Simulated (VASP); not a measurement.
# CrNi3 (Fm-3m) in VASP: notebook, part 2 of 2

VASP 6.6.1.

### 4 Single point, PBEsol, collinear spin, ferrimagnetic start

Contents of INCAR:

```
ALGO = Normal
EDIFF = 1E-6
ENCUT = 520
GGA = PS
ISIF = 2
ISMEAR = -1
ISPIN = 2
LASPH = True
LCHARG = False
LMAXMIX = 4
LORBIT = 11
LREAL = False
LWAVE = False
MAGMOM = 3 1.5 1.5 -1.5
NBANDS = 33
NELM = 150
PREC = Accurate
SIGMA = 0.1
```

Contents of KPOINTS:

```
k-points
0
Gamma
  7 7 7
```

Contents of POSCAR:

```
CrNi3
1.0
    0.0000000000      2.8181120000      2.8181120000
    2.8181120000      0.0000000000      2.8181120000
    2.8181120000      2.8181120000      0.0000000000
Cr Ni
1 3
Direct
    0.0000000000      0.0000000000      0.0000000000
    0.7500000000      0.7500000000      0.7500000000
    0.2500000000      0.2500000000      0.2500000000
    0.5000000000      0.5000000000      0.5000000000
```

Potentials or basis: VASP PAW PBE potentials, release 64 (Cr_pv, Ni).

On the command line:

```
> cat potpaw_PBE.64/Cr_pv/POTCAR potpaw_PBE.64/Ni/POTCAR > POTCAR
> mpirun -np 1 vasp_std > vasp.out
```

OUTCAR:

```text
EDIFF = 1E-6
   ENCUT = 520
   GGA = PS
   ISIF = 2
   ISMEAR = -1
   ISPIN = 2
   LASPH = True
   LORBIT = 11
   LREAL = False
   NELM = 150
   PREC = Accurate

 ion  position               nearest neighbor table
   1  0.000  0.000  0.000-   2 2.44   3 2.44   2 2.44   2 2.44   2 2.44   3 2.44   3 2.44   3 2.44
                             4 2.82   4 2.82   4 2.82   4 2.82   4 2.82   4 2.82
   2  0.750  0.750  0.750-   1 2.44   4 2.44   4 2.44   4 2.44   4 2.44   1 2.44   1 2.44   1 2.44
                             3 2.82   3 2.82   3 2.82   3 2.82   3 2.82   3 2.82
   3  0.250  0.250  0.250-   1 2.44   4 2.44   1 2.44   1 2.44   1 2.44   4 2.44   4 2.44   4 2.44
                             2 2.82   2 2.82   2 2.82   2 2.82   2 2.82   2 2.82
   4  0.500  0.500  0.500-   2 2.44   3 2.44   3 2.44   3 2.44   3 2.44   2 2.44   2 2.44   2 2.44
                             1 2.82   1 2.82   1 2.82   1 2.82   1 2.82   1 2.82

  LATTYP: Found a face centered cubic cell.
 ALAT       =     5.6362240000

  Lattice vectors:

 A1 = (   0.0000000000,   2.8181120000,   2.8181120000)
 A2 = (   2.8181120000,   0.0000000000,   2.8181120000)
[... 1644 lines left out ...]
  Direction    XX          YY          ZZ          XY          YZ          ZX
  --------------------------------------------------------------------------------------
  -------------------------------------------------------------------------------------
  Total       -2.3055737     -2.3055737     -2.3055737     -0.0000000     -0.0000000     -0.0000000
  in kB      -82.5248696    -82.5248696    -82.5248696     -0.0000000     -0.0000000     -0.0000000
  external PRESSURE =     -82.5248696 kB  Pullay stress =       0.0000000 kB

 VOLUME and BASIS-vectors are now :
 -----------------------------------------------------------------------------
  energy-cutoff  :      520.00
  volume of cell :       44.76
      direct lattice vectors                 reciprocal lattice vectors
     0.000000000  2.818112000  2.818112000    -0.177423750  0.177423750  0.177423750
     2.818112000  0.000000000  2.818112000     0.177423750 -0.177423750  0.177423750
     2.818112000  2.818112000  0.000000000     0.177423750  0.177423750 -0.177423750

 POSITION                                       TOTAL-FORCE (eV/Angst)
 -----------------------------------------------------------------------------------
      0.00000      0.00000      0.00000         0.000000     -0.000000     -0.000000
      4.22717      4.22717      4.22717        -0.000000     -0.000000      0.000000
      1.40906      1.40906      1.40906        -0.000000      0.000000      0.000000
      2.81811      2.81811      2.81811         0.000000     -0.000000     -0.000000
 -----------------------------------------------------------------------------------
    total drift:                                0.000000     -0.000000      0.000000

  FREE ENERGIE OF THE ION-ELECTRON SYSTEM (eV)
  ---------------------------------------------------
  free  energy   TOTEN  =       -28.2052067115 eV

  energy  without entropy=      -28.0303475544  energy(sigma->0) =      -28.11777713

 total charge

# of ion       s       p       d       tot
------------------------------------------
    1        0.372   6.327   4.087  10.786
    2        0.532   0.532   8.329   9.392
    3        0.532   0.532   8.329   9.392
    4        0.502   0.515   8.338   9.356
--------------------------------------------------
tot          1.937   7.906  29.083  38.926

 magnetization (x)

# of ion       s       p       d       tot
------------------------------------------
    1        0.009   0.024   1.676   1.710
    2        0.007   0.008   0.214   0.228
    3        0.007   0.008   0.214   0.228
    4       -0.017   0.002  -0.257  -0.273
--------------------------------------------------
tot          0.006   0.041   1.846   1.894
```

stdout:

```text
POSCAR found type information on POSCAR CrNi
 POSCAR found :  2 types and       4 ions
 scaLAPACK will be used
 -----------------------------------------------------------------------------
|                                                                             |
|                                                                             |
|     You enforced a specific xc type in the INCAR file but a different       |
|     I HOPE YOU KNOW WHAT YOU ARE DOING!                                     |
|                                                                             |
 -----------------------------------------------------------------------------

 LDA part: xc-table for (Slater+PW92), standard interpolation
 POSCAR, INCAR and KPOINTS ok, starting setup
 FFT: planning ... GRIDC
 FFT: planning ... GRID_SOFT
 FFT: planning ... GRID
 WAVECAR not read
 entering main loop
```

It used 220 s of CPU time on 1 thread of AMD EPYC 7R13 Processor (Zen 3), on a shared host.

Results:

| Quantity | Value |
| --- | --- |
| Free energy | -28.2052 eV |
| Pressure | -8.3 GPa |
| Band gap on the k mesh | zero (filled and empty bands overlap) |
| Net moment | 1.97 μB per cell |
| Site moments | Cr +1.71; Ni +0.23, -0.27 μB |
| Valence electrons inside the program's atomic spheres | Cr 10.79; Ni 9.39, 9.36 |

Levels at points of the mesh, in eV from the Fermi level:
Spin up:
```
           k point  band 18  band 19  band 20  band 21  band 22  band 23  band 24  band 25  band 26  band 27
(0.00, 0.00, 0.00)    -0.75    -0.75     0.26     0.26     0.35     0.35     0.35     5.96     8.02     8.02
```
Spin down:
| k point | band 16 | band 17 | band 18 | band 19 | band 20 | band 21 | band 22 | band 23 | band 24 | band 25 |
| --- | --- | --- | --- | --- | --- | --- | --- | --- | --- | --- |
| (0.00, 0.00, 0.00) | -0.77 | -0.77 | -0.56 | -0.56 | 0.92 | 0.92 | 0.92 | 1.66 | 1.66 | 8.13 |

Caveat: the PAW data sets were made with another functional, which shifts forces and pressure a little.
